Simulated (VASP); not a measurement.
# NaCa8As8O28 (a cell with a defect) in VASP: single point with PBEsol

Aim: the single point of NaCa8As8O28 (a cell with a defect) with PBEsol.

All numbers are computed with VASP 6.6.1; they aren't measurements. Logs are shortened: lines on timing, memory, paths and dates and some standing lists are left out, and cuts for length are marked.

### Step 1. The cell of the first run

The cell holds a defect, 45 atoms: a = 10.527 Å, b = 7.733 Å, c = 11.672 Å, α = 61.83°, β = 49.52°, γ = 77.81°.

### Step 2. Single point, PBEsol

The input, INCAR:

```
ALGO = Normal ; EDIFF = 1E-7
ENCUT = 520 ; GGA = PS
ISIF = 2 ; ISMEAR = 0
LASPH = True ; LCHARG = False
LREAL = Auto ; LWAVE = False
NBANDS = 176 ; NELECT = 294.0
NELM = 80 ; PREC = Accurate
SIGMA = 0.01
```

The input, KPOINTS:

```
k-points
0
Gamma
  1 1 1
```

The input, POSCAR:

```
NaCa8As8O28
1.0
   -0.9781265900      9.3109376100      4.8128061200
    6.0599228400      0.0000000000      4.8034355800
    7.0380494300      9.3109376100     -0.0093705400
Ca As O Na
8 8 28 1
Direct
    0.3692635998      0.0660771913      0.4383488680
    0.4053652709      0.0934718616      0.9087896645
    0.9014517452      0.6019624083      0.3925726471
    0.9443624233      0.6383041264      0.8528548742
    0.0962404636      0.3971215576      0.0891385462
    0.0967517083      0.4034011738      0.5906320061
    0.5948435700      0.9021875493      0.1011027371
    0.5937850867      0.9124259180      0.5969249543
    0.1552880057      0.9230758570      0.3471102527
    0.1500921938      0.9261908520      0.8544284528
    0.6658683672      0.4372172491      0.3338339484
    0.6629987786      0.4442686805      0.8292118824
    0.3384762303      0.5721700594      0.1534189183
    0.3574948278      0.5669349597      0.6483971165
    0.8360547192      0.0639199172      0.1627079473
    0.8419365836      0.0663141479      0.6598811500
    0.1710894053      0.0975710017      0.1812275821
    0.1609443954      0.0933129254      0.6886142251
    0.6927040144      0.5977394331      0.1565746448
    0.6835469251      0.6018884090      0.6574763408
    0.1718302641      0.5525400329      0.1697741020
    0.1949716962      0.5546643870      0.6547669041
    0.6556221649      0.0529063898      0.1943673446
    0.6706846384      0.0521923870      0.6804920930
    0.3307978413      0.3931934840      0.3155192211
    0.3264748544      0.3920608645      0.8227152486
    0.8189253812      0.9214146861      0.3350059530
    0.8137974248      0.9148459963      0.8381754261
    0.3295167881      0.9400090646      0.3218962821
    0.3219070872      0.9568865690      0.8275335942
    0.8397052344      0.4245874881      0.3142066213
    0.8315205106      0.4514525150      0.8173768361
   -0.0337078624     -0.0666337493      0.0427155409
    0.0019690963     -0.0529182920      0.5384856998
    0.5251076776      0.5448530517     -0.0252543424
    0.5477869624      0.5540660931      0.4669278786
    0.0837212563      0.6950264685      0.4106691544
    0.0969645512      0.6955422458      0.9064184083
    0.5661171181      0.2158254165      0.4177861948
    0.5800221290      0.2107048134      0.9202579047
    0.4035739799      0.7989601799      0.0974950757
    0.4102979363      0.7968740989      0.5979119353
    0.9173219660      0.3027690803      0.0616431311
    0.9215278531      0.3009133396      0.5719455879
    0.6301131997      0.3777437121      0.1188816361
```

Potentials or basis: VASP PAW PBE potentials, release 64 (Ca_sv, As, O, Na_pv).

The run is started by

```sh
cat potpaw_PBE.64/Ca_sv/POTCAR potpaw_PBE.64/As/POTCAR potpaw_PBE.64/O/POTCAR potpaw_PBE.64/Na_pv/POTCAR > POTCAR
mpirun -np 1 vasp_gam > vasp.out
```

OUTCAR:

```text
EDIFF = 1E-7
   ENCUT = 520
   GGA = PS
   ISIF = 2
   ISMEAR = 0
   LASPH = True
   LREAL = Auto
   NELECT = 294.0
   NELM = 80
   PREC = Accurate

 ion  position               nearest neighbor table
   1  0.369  0.066  0.438-  42 2.23  29 2.27  18 2.34  25 2.35  39 2.41  23 2.49  45 2.88
   2  0.405  0.093  0.909-  26 2.26  30 2.28  41 2.29  40 2.31  24 2.40  17 2.46
   3  0.901  0.602  0.393-  31 2.34  37 2.34  27 2.36  20 2.37  44 2.37  21 2.42
   4  0.944  0.638  0.853-  38 2.24  28 2.28  22 2.34  32 2.37  43 2.49  45 2.87
   5  0.096  0.397  0.089-  17 2.26  38 2.28  31 2.30  21 2.33  43 2.40  26 2.42
   6  0.097  0.403  0.591-  18 2.29  37 2.30  22 2.31  44 2.32  32 2.42  25 2.50
   7  0.595  0.902  0.101-  28 2.32  23 2.32  19 2.33  41 2.35  29 2.36  40 2.38
   8  0.594  0.912  0.597-  24 2.27  42 2.28  27 2.33  20 2.34  39 2.41  30 2.45
   9  0.155  0.923  0.347-  17 1.68  37 1.68  29 1.68  34 1.79
  10  0.150  0.926  0.854-  30 1.67  38 1.68  18 1.69  33 1.77
  11  0.666  0.437  0.334-  31 1.68  39 1.68  19 1.69  36 1.77
  12  0.663  0.444  0.829-  20 1.67  40 1.67  32 1.70  35 1.78
  13  0.338  0.572  0.153-  21 1.67  41 1.68  25 1.70  35 1.78
  14  0.357  0.567  0.648-  26 1.67  42 1.68  22 1.68  36 1.76
  15  0.836  0.064  0.163-  27 1.68  43 1.68  23 1.70  33 1.77
  16  0.842  0.066  0.660-  44 1.68  24 1.68  28 1.68  34 1.78
  17  0.171  0.098  0.181-   9 1.68   5 2.26   2 2.46
  18  0.161  0.093  0.689-  10 1.69   6 2.29   1 2.34
  19  0.693  0.598  0.157-  11 1.69  45 2.25   7 2.33
  20  0.684  0.602  0.657-  12 1.67   8 2.34   3 2.37
  21  0.172  0.553  0.170-  13 1.67   5 2.33   3 2.42
  22  0.195  0.555  0.655-  14 1.68   6 2.31   4 2.34
  23  0.656  0.053  0.194-  15 1.70  45 2.26   7 2.32   1 2.49
  24  0.671  0.052  0.680-  16 1.68   8 2.27   2 2.40
  25  0.331  0.393  0.316-  13 1.70   1 2.35   6 2.50
  26  0.326  0.392  0.823-  14 1.67   2 2.26   5 2.42
  27  0.819  0.921  0.335-  15 1.68   8 2.33   3 2.36
  28  0.814  0.915  0.838-  16 1.68   4 2.28   7 2.32
  29  0.330  0.940  0.322-   9 1.68   1 2.27   7 2.36
  30  0.322  0.957  0.828-  10 1.67   2 2.28   8 2.45
  31  0.840  0.425  0.314-  11 1.68   5 2.30   3 2.34
  32  0.832  0.451  0.817-  12 1.70   4 2.37   6 2.42
  33  0.966  0.933  0.043-  15 1.77  10 1.77
  34  0.002  0.947  0.538-  16 1.78   9 1.79
  35  0.525  0.545  0.975-  12 1.78  13 1.78  45 2.34
  36  0.548  0.554  0.467-  14 1.76  11 1.77
  37  0.084  0.695  0.411-   9 1.68   6 2.30   3 2.34
  38  0.097  0.696  0.906-  10 1.68   4 2.24   5 2.28
  39  0.566  0.216  0.418-  11 1.68   1 2.41   8 2.41
  40  0.580  0.211  0.920-  12 1.67   2 2.31   7 2.38
  41  0.404  0.799  0.097-  13 1.68   2 2.29   7 2.35
  42  0.410  0.797  0.598-  14 1.68   1 2.23   8 2.28
  43  0.917  0.303  0.062-  15 1.68   5 2.40   4 2.49
  44  0.922  0.301  0.572-  16 1.68   6 2.32   3 2.37
  45  0.630  0.378  0.119-  19 2.25  23 2.26  35 2.34   4 2.87   1 2.88

  LATTYP: Found a base centered monoclinic cell.
 ALAT       =     9.8223896023
 B/A-ratio  =     1.8958599663
 C/A-ratio  =     0.7872590631
 COS(beta)  =    -0.4526576557

  Lattice vectors:

 A1 = (   0.9781265900,  -9.3109376100,  -4.8128061200)
 A2 = (   0.9781265900,   9.3109376100,  -4.8128061200)
 A3 = (   6.0599228400,   0.0000000000,   4.8034355800)

Analysis of symmetry for initial positions (statically):
=====================================================================
 Subroutine PRICEL returns:
 Original cell was already a primitive cell.

 Routine SETGRP: Setting up the symmetry group for a
 base centered monoclinic supercell.

 Subroutine GETGRP returns: Found  1 space group operations
 (whereof  1 operations were pure point group operations)
 out of a pool of  4 trial point group operations.

The static configuration has the point symmetry C_1 .

Analysis of symmetry for dynamics (positions and initial velocities):
=====================================================================
 Subroutine PRICEL returns:
 Original cell was already a primitive cell.

 Routine SETGRP: Setting up the symmetry group for a
 base centered monoclinic supercell.

 Subroutine GETGRP returns: Found  1 space group operations
 (whereof  1 operations were pure point group operations)
 out of a pool of  4 trial point group operations.

The dynamic configuration has the point symmetry C_1 .

 Subroutine INISYM returns: Found  1 space group operations
 (whereof  1 operations are pure point group operations),
 and found     1 'primitive' translations

----------------------------------------------------------------------------------------

                                     Primitive cell

  volume of cell :     630.6038

  direct lattice vectors                    reciprocal lattice vectors
    -0.978126590  9.310937610  4.812806120    -0.070923282  0.053700285  0.089475462
     6.059922840  0.000000000  4.803435580     0.071199997 -0.053700285  0.118359767
     7.038049430  9.310937610 -0.009370540     0.070923282  0.053700285 -0.089475462

  length of vectors
    10.526794078  7.732765236 11.671665981     0.126173257  0.148196473  0.126173257

  position of ions in fractional coordinates (direct lattice)
     0.369263600  0.066077191  0.438348868
     0.405365271  0.093471862  0.908789664
     0.901451745  0.601962408  0.392572647
     0.944362423  0.638304126  0.852854874
     0.096240464  0.397121558  0.089138546
     0.096751708  0.403401174  0.590632006
[... 37 lines left out ...]
     0.921527853  0.300913340  0.571945588
     0.630113200  0.377743712  0.118881636

  ion indices of the primitive-cell ions
   primitive index   ion index
                 1           1
                 2           2
                 3           3
                 4           4
                 5           5
                 6           6
[... 37 lines left out ...]
                44          44
                45          45

----------------------------------------------------------------------------------------

 KPOINTS: k-points

Automatic generation of k-mesh.
 Grid dimensions read from file:
 generate k-points for:    1    1    1

 Generating k-lattice:

  Cartesian coordinates                     Fractional coordinates (reciprocal lattice)
    -0.070923282  0.053700285  0.089475462     1.000000000  0.000000000  0.000000000
     0.071199997 -0.053700285  0.118359767     0.000000000  1.000000000 -0.000000000
     0.070923282  0.053700285 -0.089475462     0.000000000  0.000000000  1.000000000

  Length of vectors
     0.126173257  0.148196473  0.126173257

  Shift w.r.t. Gamma in fractional coordinates (k-lattice)
     0.000000000  0.000000000  0.000000000

 Subroutine IBZKPT returns following result:
 ===========================================

 Found      1 irreducible k-points:

 Following reciprocal coordinates:
            Coordinates               Weight
  0.000000  0.000000  0.000000      1.000000
   k-points           NKPTS =      1   k-points in BZ     NKDIM =      1   number of bands    NBANDS=    176
   number of dos      NEDOS =    301   number of ions     NIONS =     45
   total plane-waves  NPLWV = 432000
   dimension x,y,z NGX =    80 NGY =   60 NGZ =   90
   dimension x,y,z NGXF=   160 NGYF=  120 NGZF=  180
   ions per type =               8   8  28   1
   NGX,Y,Z   is equivalent  to a cutoff of  12.63, 12.90, 12.82 a.u.
   NGXF,Y,Z  is equivalent  to a cutoff of  25.27, 25.80, 25.64 a.u.
 SYSTEM =  unknown system
   PREC   = accura    normal or accurate (medium, high low for compatibility)
   ISTART =      0    job   : 0-new  1-cont  2-samecut
   ICHARG =      2    charge: 1-file 2-atom 10-const
   ISPIN  =      1    spin polarized calculation?
   LNONCOLLINEAR =      F non collinear calculations
   LSORBIT =      F    spin-orbit coupling
   LASPH  =      T    aspherical Exc in radial PAW
   ENCUT  =  520.0 eV  38.22 Ry    6.18 a.u.  19.57 14.38 21.70*2*pi/ulx,y,z
   NELM   =     80;   NELMIN=  2; NELMDL= -5     # of ELM steps
   EDIFF  = 0.1E-06   stopping-criterion for ELM
   LREAL  =      T    real-space projection
   EDIFFG = 0.1E-05   stopping-criterion for IOM
   NSW    =      0    number of steps for IOM
   IBRION =     -1    ionic relax: 0-MD 1-quasi-New 2-CG
   NFREE  =      0    steps in history (QN), initial steepest desc. (CG)
   ISIF   =      2    stress and relaxation
   ISYM   =      2    0-nonsym 1-usesym 2-fastsym
   POTIM  = 0.5000    time-step for ionic-motion
   TEBEG  =    0.0;   TEEND  =   0.0 temperature during run
   PSTRESS=    0.0 pullay stress
   NELECT =     294.0000    total number of electrons
   NUPDOWN=      -1.0000    fix difference up-down
   EMIN   =  10.00;   EMAX   =-10.00  energy-range for DOS
   EFERMI =   0.00;   METHOD = LEGACY
   ISMEAR =     0;   SIGMA  =   0.01  broadening in eV -4-tet -1-fermi 0-gaus
   EFERMI_NEDOS =   21; number of points for ismear=-14 and -15
   IALGO  =     38    algorithm
   IMIX   =      4    mixing-type and parameters
     AMIX     =   0.40;   BMIX     =  1.00
     AMIX_MAG =   1.60;   BMIX_MAG =  1.00
  volume/ion in A,a.u.               =      14.01        94.57
  Fermi-wavevector in a.u.,A,eV,Ry     =   1.269419  2.398855 21.924772  1.611425
  Thomas-Fermi vector in A             =   2.402462
   LORBIT       =      0    0 simple, 1 ext, 2 COOP (PROOUT), +10 PAW based schemes
   GGA     = PS    functional components
   LHFCALC =     F    Hartree Fock is set to
   AEXX    =    0.0000 exact exchange contribution
   IVDW    =     0    specifies the selected vdW correction
   LEPSILON=     F    determine dielectric tensor
   LRPA    =     F    only Hartree local field effects (RPA)
 non-spin polarized calculation
 Gauss-broadening in eV      SIGMA  =   0.01
  energy-cutoff  :      520.00
  volume of cell :      630.60
 maximum number of plane-waves:      8500
 NGX is ok and might be reduce to    80
   NGX = 39   NGY = 29   NGZ = 43

 number of electron     294.0000012 magnetization

 Free energy of the ion-electron system (eV)
  ---------------------------------------------------
  ext. energy  EPLUGINS =         0.00000000
  ---------------------------------------------------
  free energy    TOTEN  =      -301.53710317 eV

  energy without entropy =     -301.53710317  energy(sigma->0) =     -301.53710317

 E-fermi :   1.0027     XC(G=0):  -9.7418

 val. band max:        0.9100401225   @ k =   0.0000   0.0000   0.0000
 cond. band min:       4.4299154569   @ k =   0.0000   0.0000   0.0000
 fundamental gap:      3.5198753344
 Fermi energy:         1.0027133411

 k-point     1 :       0.0000    0.0000    0.0000
  band No.  band energies     occupation
      1     -36.3956      2.00000
      2     -36.2370      2.00000
      3     -36.1271      2.00000
      4     -36.1026      2.00000
      5     -35.9775      2.00000
      6     -35.9617      2.00000
[... 151 lines left out ...]
    158       7.8549      0.00000
    159       7.8946      0.00000
 [bands above 159 left out]

------------------------ aborting loop because EDIFF is reached ----------------------------------------

  FORCE on cell =-STRESS in cart. coord.  units (eV):
  Direction    XX          YY          ZZ          XY          YZ          ZX
  --------------------------------------------------------------------------------------
  -------------------------------------------------------------------------------------
  Total       -2.1560265      2.9344263      6.0069162     -0.2819204      0.2454404      1.6736997
  in kB       -5.4778244      7.4555079     15.2617943     -0.7162762      0.6235913      4.2523751
  external PRESSURE =       5.7464926 kB  Pullay stress =       0.0000000 kB

 VOLUME and BASIS-vectors are now :
 -----------------------------------------------------------------------------
  energy-cutoff  :      520.00
  volume of cell :      630.60
      direct lattice vectors                 reciprocal lattice vectors
    -0.978126590  9.310937610  4.812806120    -0.070923282  0.053700285  0.089475462
     6.059922840  0.000000000  4.803435580     0.071199997 -0.053700285  0.118359767
     7.038049430  9.310937610 -0.009370540     0.070923282  0.053700285 -0.089475462

 POSITION                                       TOTAL-FORCE (eV/Angst)
 -----------------------------------------------------------------------------------
      3.12436      7.51963      2.09048         0.004518     -0.011399      0.014517
      6.56604     12.23601      2.39141         0.001714     -0.005861     -0.001553
      5.52906     12.04858      7.22632        -0.001552     -0.014513      0.002809
      8.94680     16.73378      7.60309        -0.004622     -0.008591     -0.012968
      2.93975      1.72605      2.36990        -0.010865      0.006187      0.001195
      6.50684      6.40019      2.39782        -0.003411      0.013258      0.003242
[... 37 lines left out ...]
      4.94752     13.90564      5.87519         0.201756     -0.025141      0.402651
      2.50946      6.97384      4.84597         0.001274      0.000668      0.000724
 -----------------------------------------------------------------------------------
    total drift:                                0.008992      0.010821     -0.009679

  FREE ENERGIE OF THE ION-ELECTRON SYSTEM (eV)
  ---------------------------------------------------
  free  energy   TOTEN  =      -301.5371031671 eV

  energy  without entropy=     -301.5371031671  energy(sigma->0) =     -301.53710317
```

It took 3.5 min on 1 thread of Intel Xeon 6975P-C (Granite Rapids), shared host; peak memory 0.84 GiB.

What came out:

```yaml
Free_energy: -301.5371 eV
Largest_force: 0.481 eV/Å
```

Forces in eV/Å, atoms in the order of the input:
```
Ca   0.005 -0.011  0.015
Ca   0.002 -0.006 -0.002
Ca  -0.002 -0.015  0.003
Ca  -0.005 -0.009 -0.013
Ca  -0.011  0.006  0.001
Ca  -0.003  0.013  0.003
Ca   0.001  0.009  0.000
Ca   0.008  0.004  0.000
As   0.142  0.010 -0.054
As   0.149 -0.012 -0.036
As   0.136 -0.011 -0.015
As   0.110  0.017  0.012
As  -0.115  0.017  0.024
As  -0.138  0.002  0.029
As  -0.127 -0.016  0.009
As  -0.159  0.004  0.019
O   -0.038 -0.377  0.245
O   -0.032 -0.361  0.207
O   -0.080 -0.345  0.229
O   -0.072 -0.408  0.238
O    0.042 -0.406 -0.253
O    0.025 -0.372 -0.210
O    0.077 -0.324 -0.216
O    0.067 -0.375 -0.233
O    0.013  0.346 -0.209
O    0.056  0.365 -0.268
O    0.097  0.400 -0.204
O    0.102  0.356 -0.215
O   -0.068  0.355  0.230
O   -0.050  0.375  0.267
O   -0.103  0.397  0.203
O   -0.047  0.353  0.192
O   -0.028  0.015 -0.085
O   -0.030  0.061 -0.031
O    0.020  0.006  0.041
O    0.020  0.020  0.089
O   -0.229 -0.028 -0.362
O   -0.257  0.005 -0.341
O   -0.179 -0.048 -0.410
O   -0.188  0.031 -0.414
O    0.248  0.033  0.361
O    0.261  0.013  0.335
O    0.177 -0.064  0.418
O    0.202 -0.025  0.403
Na   0.001  0.001  0.001
```

Caveat: the k points lie up to 0.91 Å⁻¹ apart, too coarse for converged energies, forces and pressures; the cell carries a net charge on a neutralising background, which shifts energy and pressure; the cell is charged against a uniform background, so pressure and absolute levels hang on convention; the PAW data sets were made with another functional, which shifts forces and pressure a little.
